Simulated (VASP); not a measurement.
# CuPd (R-3m) in VASP: further runs

Runs on CuPd. Level: PBEsol. Tasks: single point.

All numbers are computed with VASP 6.6.1; they aren't measurements. Logs are shortened: lines on timing, memory, paths and dates and some standing lists are left out, and cuts for length are marked.

## Step 1: The cell of the first run

The structure is trigonal, space group R-3m (No. 166). The conventional cell has a = 2.780 Å, b = 2.780 Å, c = 12.986 Å, α = 90.00°, β = 90.00°, γ = 120.00°. Within 3.6 Å of Cu (site symmetry -3m) lie 6 Pd at 2.69 Å and 6 Cu at 2.78 Å. Pd (site symmetry -3m) has 6 Cu at 2.69 Å and 6 Pd at 2.78 Å within 3.6 Å.

## Step 2: Single point, PBEsol

INCAR

```
SYSTEM = CuPd
  PREC = Accurate
  ENCUT = 600
  EDIFF = 1E-6
  ISMEAR = -1
  SIGMA = 0.1
  LREAL = .False.
  LASPH = .True.
  NELM = 120
  ALGO = Normal
  ISIF = 2
  LWAVE = .False.
  LCHARG = .False.
  GGA = PS
  NBANDS = 18
  GGA_COMPAT = .False.
```

KPOINTS

```
regular mesh
0
Gamma
  12 12 12
  0 0 0
```

POSCAR

```
CuPd
1.0
    1.3897764528      0.8023874032      4.3285869421
   -1.3897764528      0.8023874032      4.3285869421
    0.0000000000     -1.6047748065      4.3285869421
Cu Pd
1 1
Direct
    0.0000000000      0.0000000000      0.0000000000
    0.5000000000      0.5000000000      0.5000000000
```

Potentials or basis: VASP PAW PBE potentials, release 64 (Cu, Pd).

The run is started by

```bash
cat potpaw_PBE.64/Cu/POTCAR potpaw_PBE.64/Pd/POTCAR > POTCAR
mpirun -np 1 vasp_std > vasp.out
```

OUTCAR:

```text
SYSTEM = CuPd
   PREC = Accurate
   ENCUT = 600
   EDIFF = 1E-6
   ISMEAR = -1
   LREAL = .False.
   LASPH = .True.
   NELM = 120
   ISIF = 2
   GGA = PS

 ion  position               nearest neighbor table
   1  0.000  0.000  0.000-   2 2.69   2 2.69   2 2.69   2 2.69   2 2.69   2 2.69
   2  0.500  0.500  0.500-   1 2.69   1 2.69   1 2.69   1 2.69   1 2.69   1 2.69

  LATTYP: Found a trigonal (rhomboedric) cell.
 ALAT       =     4.6164888226
 COS(alpha) =     0.8187423617

  Lattice vectors:

 A1 = (   1.3897764528,   0.8023874032,   4.3285869421)
 A2 = (  -1.3897764528,   0.8023874032,   4.3285869421)
 A3 = (   0.0000000000,  -1.6047748065,   4.3285869421)

Analysis of symmetry for initial positions (statically):
=====================================================================
 Subroutine PRICEL returns:
 Original cell was already a primitive cell.

 Routine SETGRP: Setting up the symmetry group for a
 trigonal (rhombohedral) supercell.

 Subroutine GETGRP returns: Found 12 space group operations
 (whereof 12 operations were pure point group operations)
 out of a pool of 12 trial point group operations.

The static configuration has the point symmetry D_3d.

Analysis of symmetry for dynamics (positions and initial velocities):
=====================================================================
 Subroutine PRICEL returns:
 Original cell was already a primitive cell.

 Routine SETGRP: Setting up the symmetry group for a
 trigonal (rhombohedral) supercell.

 Subroutine GETGRP returns: Found 12 space group operations
 (whereof 12 operations were pure point group operations)
 out of a pool of 12 trial point group operations.

The dynamic configuration has the point symmetry D_3d.

 Subroutine INISYM returns: Found 12 space group operations
 (whereof 12 operations are pure point group operations),
 and found     1 'primitive' translations

----------------------------------------------------------------------------------------

                                     Primitive cell

  volume of cell :      28.9619

  direct lattice vectors                    reciprocal lattice vectors
     1.389776453  0.802387403  4.328586942     0.359770090  0.207713464  0.077007425
    -1.389776453  0.802387403  4.328586942    -0.359770090  0.207713464  0.077007425
     0.000000000 -1.604774807  4.328586942     0.000000000 -0.415426927  0.077007425

  length of vectors
     4.616488823  4.616488823  4.616488611     0.422503899  0.422503899  0.422504054

  position of ions in fractional coordinates (direct lattice)
     0.000000000  0.000000000  0.000000000
     0.500000000  0.500000000  0.500000000

  ion indices of the primitive-cell ions
   primitive index   ion index
                 1           1
                 2           2

----------------------------------------------------------------------------------------

 KPOINTS: regular mesh

Automatic generation of k-mesh.
 Grid dimensions read from file:
 generate k-points for:   12   12   12

 Generating k-lattice:

  Cartesian coordinates                     Fractional coordinates (reciprocal lattice)
     0.029980841  0.017309455  0.006417285     0.083333333 -0.000000000 -0.000000000
    -0.029980841  0.017309455  0.006417285    -0.000000000  0.083333333 -0.000000000
     0.000000000 -0.034618911  0.006417285     0.000000000  0.000000000  0.083333333

  Length of vectors
     0.035208658  0.035208658  0.035208671

  Shift w.r.t. Gamma in fractional coordinates (k-lattice)
     0.000000000  0.000000000  0.000000000

 Subroutine IBZKPT returns following result:
 ===========================================

 Found    189 irreducible k-points:

 Following reciprocal coordinates:
            Coordinates               Weight
  0.000000  0.000000  0.000000      1.000000
  0.083333 -0.000000  0.000000      6.000000
  0.166667 -0.000000  0.000000      6.000000
  0.250000 -0.000000  0.000000      6.000000
  0.333333  0.000000  0.000000      6.000000
  0.416667 -0.000000  0.000000      6.000000
[... 16 lines left out ...]
  0.500000  0.166667  0.000000     12.000000
 -0.416667  0.166667  0.000000     12.000000
 [... further k-points ...]
   k-points           NKPTS =    189   k-points in BZ     NKDIM =    189   number of bands    NBANDS=     18
   number of dos      NEDOS =    301   number of ions     NIONS =      2
   total plane-waves  NPLWV =  64000
   dimension x,y,z NGX =    40 NGY =   40 NGZ =   40
   dimension x,y,z NGXF=    80 NGYF=   80 NGZF=   80
   ions per type =               1   1
   NGX,Y,Z   is equivalent  to a cutoff of  14.40, 14.40, 14.40 a.u.
   NGXF,Y,Z  is equivalent  to a cutoff of  28.81, 28.81, 28.81 a.u.
 SYSTEM =  CuPd
   PREC   = accura    normal or accurate (medium, high low for compatibility)
   ISTART =      0    job   : 0-new  1-cont  2-samecut
   ICHARG =      2    charge: 1-file 2-atom 10-const
   ISPIN  =      1    spin polarized calculation?
   LNONCOLLINEAR =      F non collinear calculations
   LSORBIT =      F    spin-orbit coupling
   LASPH  =      T    aspherical Exc in radial PAW
   ENCUT  =  600.0 eV  44.10 Ry    6.64 a.u.   9.22  9.22  9.22*2*pi/ulx,y,z
   NELM   =    120;   NELMIN=  2; NELMDL= -5     # of ELM steps
   EDIFF  = 0.1E-05   stopping-criterion for ELM
   LREAL  =      F    real-space projection
   EDIFFG = 0.1E-04   stopping-criterion for IOM
   NSW    =      0    number of steps for IOM
   IBRION =     -1    ionic relax: 0-MD 1-quasi-New 2-CG
   NFREE  =      0    steps in history (QN), initial steepest desc. (CG)
   ISIF   =      2    stress and relaxation
   ISYM   =      2    0-nonsym 1-usesym 2-fastsym
   POTIM  = 0.5000    time-step for ionic-motion
   TEBEG  =    0.0;   TEEND  =   0.0 temperature during run
   PSTRESS=    0.0 pullay stress
   NELECT =      21.0000    total number of electrons
   NUPDOWN=      -1.0000    fix difference up-down
   EMIN   =  10.00;   EMAX   =-10.00  energy-range for DOS
   EFERMI =   0.00;   METHOD = LEGACY
   ISMEAR =    -1;   SIGMA  =   0.10  broadening in eV -4-tet -1-fermi 0-gaus
   EFERMI_NEDOS =   21; number of points for ismear=-14 and -15
   IALGO  =     38    algorithm
   IMIX   =      4    mixing-type and parameters
     AMIX     =   0.40;   BMIX     =  1.00
     AMIX_MAG =   1.60;   BMIX_MAG =  1.00
  volume/ion in A,a.u.               =      14.48        97.72
  Fermi-wavevector in a.u.,A,eV,Ry     =   1.470751  2.779316 29.430873  2.163108
  Thomas-Fermi vector in A             =   2.585970
   LORBIT       =      0    0 simple, 1 ext, 2 COOP (PROOUT), +10 PAW based schemes
   GGA     = PS    functional components
   LHFCALC =     F    Hartree Fock is set to
   AEXX    =    0.0000 exact exchange contribution
   IVDW    =     0    specifies the selected vdW correction
   LEPSILON=     F    determine dielectric tensor
   LRPA    =     F    only Hartree local field effects (RPA)
 non-spin polarized calculation
  energy-cutoff  :      600.00
  volume of cell :       28.96
 maximum number of plane-waves:       990
 NGX is ok and might be reduce to    40
   NGX = 19   NGY = 19   NGZ = 19

 number of electron      21.0000001 magnetization

 Free energy of the ion-electron system (eV)
  ---------------------------------------------------
  ext. energy  EPLUGINS =         0.00000000
  ---------------------------------------------------
  free energy    TOTEN  =       -10.33470283 eV

  energy without entropy =      -10.29963405  energy(sigma->0) =      -10.31716844

 E-fermi :   7.3673     XC(G=0): -12.6331

 val. band max:        7.3663375057   @ k =  -0.3333   0.5000   0.3333
 cond. band min:       7.3897090249   @ k =   0.4167   0.3333   0.0000
 fundamental gap:      0.0233715192
 Fermi energy:         7.3672919390

 k-point     1 :       0.0000    0.0000    0.0000
  band No.  band energies     occupation
      1      -0.1707      2.00000
      2       2.7228      2.00000
      3       4.6223      2.00000
      4       4.6223      2.00000
      5       5.0166      2.00000
      6       5.0166      2.00000
[... 10 lines left out ...]
     17      26.7065      0.00000
     18      30.3635      0.00000

 k-point     2 :       0.0833   -0.0000    0.0000
  band No.  band energies     occupation
      1       0.0363      2.00000
      2       2.8663      2.00000
      3       4.5386      2.00000
      4       4.7325      2.00000
      5       4.9423      2.00000
      6       5.0638      2.00000
[... 10 lines left out ...]
     17      26.3853      0.00000
     18      28.8323      0.00000

 k-point     3 :       0.1667   -0.0000    0.0000
  band No.  band energies     occupation
      1       0.6328      2.00000
      2       3.2337      2.00000
      3       4.3477      2.00000
      4       4.7032      2.00000
      5       4.9954      2.00000
      6       5.2223      2.00000
[... 10 lines left out ...]
     17      25.6203      0.00000
     18      27.1354      0.00000

 k-point     4 :       0.2500   -0.0000    0.0000
  band No.  band energies     occupation
      1       1.5278      2.00000
      2       3.5019      2.00000
      3       4.2734      2.00000
      4       4.3854      2.00000
      5       5.1130      2.00000
      6       5.2140      2.00000
[... 375 lines left out ...]
      4       4.3356      2.00000
      5       4.7616      2.00000
      6       4.7970      2.00000
[... 10 lines left out ...]
     17      21.3148      0.00000
     18      25.4969      0.00000

 k-point    23 :       0.5000    0.1667    0.0000
  band No.  band energies     occupation
      1       3.3798      2.00000
      2       3.5029      2.00000
      3       4.2344      2.00000
      4       4.4180      2.00000
      5       4.6337      2.00000
      6       4.8086      2.00000
[... 10 lines left out ...]
     17      20.1534      0.00000
     18      22.9294      0.00000

 k-point    24 :      -0.4167    0.1667    0.0000
  band No.  band energies     occupation
      1       3.3606      2.00000
      2       3.5449      2.00000
      3       4.2469      2.00000
      4       4.4352      2.00000
      5       4.7123      2.00000
      6       4.8417      2.00000
[... 10 lines left out ...]
     17      20.0072      0.00000
     18      22.9460      0.00000

 [... further k-points ...]
[... 5 lines left out ...]
  --------------------------------------------------------------------------------------
  -------------------------------------------------------------------------------------
  Total       -2.5886391     -2.5886365     -2.4185857      0.0000000      0.0000000      0.0000000
  in kB     -143.2041638   -143.2040189   -133.7967669      0.0000000      0.0000000      0.0000000
  external PRESSURE =    -140.0683165 kB  Pullay stress =       0.0000000 kB

 VOLUME and BASIS-vectors are now :
 -----------------------------------------------------------------------------
  energy-cutoff  :      600.00
  volume of cell :       28.96
      direct lattice vectors                 reciprocal lattice vectors
     1.389776453  0.802387403  4.328586942     0.359770090  0.207713464  0.077007425
    -1.389776453  0.802387403  4.328586942    -0.359770090  0.207713464  0.077007425
     0.000000000 -1.604774807  4.328586942     0.000000000 -0.415426927  0.077007425

 POSITION                                       TOTAL-FORCE (eV/Angst)
 -----------------------------------------------------------------------------------
      0.00000      0.00000      0.00000        -0.000000     -0.000000     -0.000000
      0.00000     -0.00000      6.49288         0.000000      0.000000      0.000000
 -----------------------------------------------------------------------------------
    total drift:                               -0.000000     -0.000000     -0.000000

  FREE ENERGIE OF THE ION-ELECTRON SYSTEM (eV)
  ---------------------------------------------------
  free  energy   TOTEN  =       -10.3347028301 eV

  energy  without entropy=      -10.2996340490  energy(sigma->0) =      -10.31716844
```

It took 8.8 min on 1 thread of Intel Xeon 8259CL, shared host; peak memory 0.33 GiB.

What came out:

* Free energy: -10.3347 eV
* Pressure: -14.0 GPa
* Band gap on the k mesh: zero (an odd number of electrons rules out a gap without spin polarisation)

Levels at points of the mesh, in eV from the Fermi level:
| k point | band 9 | band 10 | band 11 | band 12 | band 13 | band 14 |
| --- | --- | --- | --- | --- | --- | --- |
| (0.00, 0.00, 0.00) | -1.44 | -0.46 | -0.46 | 0.72 | 5.92 | 17.02 |
| (0.50, 0.00, 0.00) | -1.18 | 0.02 | 1.39 | 2.95 | 6.91 | 8.86 |
| (0.50, 0.50, 0.00) | -0.29 | 0.05 | 0.10 | 2.61 | 4.90 | 8.66 |
| (0.50, 0.50, 0.50) | -1.59 | -1.59 | -1.00 | -1.00 | 12.93 | 15.06 |

Caveat: the cell stands under tension; the PAW data sets were made with another functional, which shifts forces and pressure a little.

## Step 3: Single point, PBEsol

This run uses another cell than the first one, of 15.02 Å³/atom.

INCAR

```
PREC     = Accurate       # precision mode
ENCUT    = 600            # plane-wave cutoff, eV
EDIFF    = 1E-6           # SCF threshold, eV
ISMEAR   = -1             # smearing method
SIGMA    = 0.1            # smearing width, eV
LREAL    = F              # projectors in reciprocal space
LASPH    = T              # aspherical terms in the spheres
NELM     = 120            # most SCF steps
ALGO     = Normal         # electronic algorithm
ISIF     = 2              # what is computed and relaxed
LWAVE    = F              # write WAVECAR
LCHARG   = F              # write CHGCAR
GGA      = PS             # functional
NBANDS   = 18             # bands
GGA_COMPAT= F
```

KPOINTS

```
regular mesh
0
Gamma
  12 12 12
```

POSCAR

```
CuPd
1.0
    1.4067266166      0.8121735800      4.3813797907
   -1.4067266166      0.8121735800      4.3813797907
    0.0000000000     -1.6243471599      4.3813797907
Cu Pd
1 1
Direct
    0.0000000000      0.0000000000      0.0000000000
    0.5000000000      0.5000000000      0.5000000000
```

Potentials or basis: VASP PAW PBE potentials, release 64 (Cu, Pd).

The run is started by

```bash
cat potpaw_PBE.64/Cu/POTCAR potpaw_PBE.64/Pd/POTCAR > POTCAR
mpirun -np 1 vasp_std > vasp.out
```

Wall time 8.4 min (1 thread of Intel Xeon 8259CL, shared host); peak memory 0.34 GiB.

Results (log left out):

```yaml
Free_energy: -10.2298 eV
Pressure: -17.4 GPa
Band_gap_on_the_k_mesh: zero (an odd number of electrons rules out a gap without spin polarisation)
```

Stress tensor (GPa, compression positive):
```
-17.63   0.00   0.00
  0.00 -17.63   0.00
  0.00   0.00 -17.00
```

Levels at points of the mesh, in eV from the Fermi level:
```
           k point  band 7  band 8  band 9  band 10  band 11  band 12  band 13  band 14  band 15  band 16
(0.00, 0.00, 0.00)   -2.06   -1.38   -1.38    -0.45    -0.45     0.79     5.69    16.92    18.29    18.29
(0.50, 0.00, 0.00)   -1.70   -1.47   -1.14     0.01     1.35     2.87     6.76     8.61    12.10    14.22
(0.50, 0.50, 0.00)   -0.87   -0.49   -0.29     0.04     0.20     2.63     4.69     8.37    11.53    12.78
(0.50, 0.50, 0.50)   -1.98   -1.98   -1.52    -1.52    -0.96    -0.96    12.69    14.66    17.44    19.79
```

Caveat: the cell stands under tension; the PAW data sets were made with another functional, which shifts forces and pressure a little.
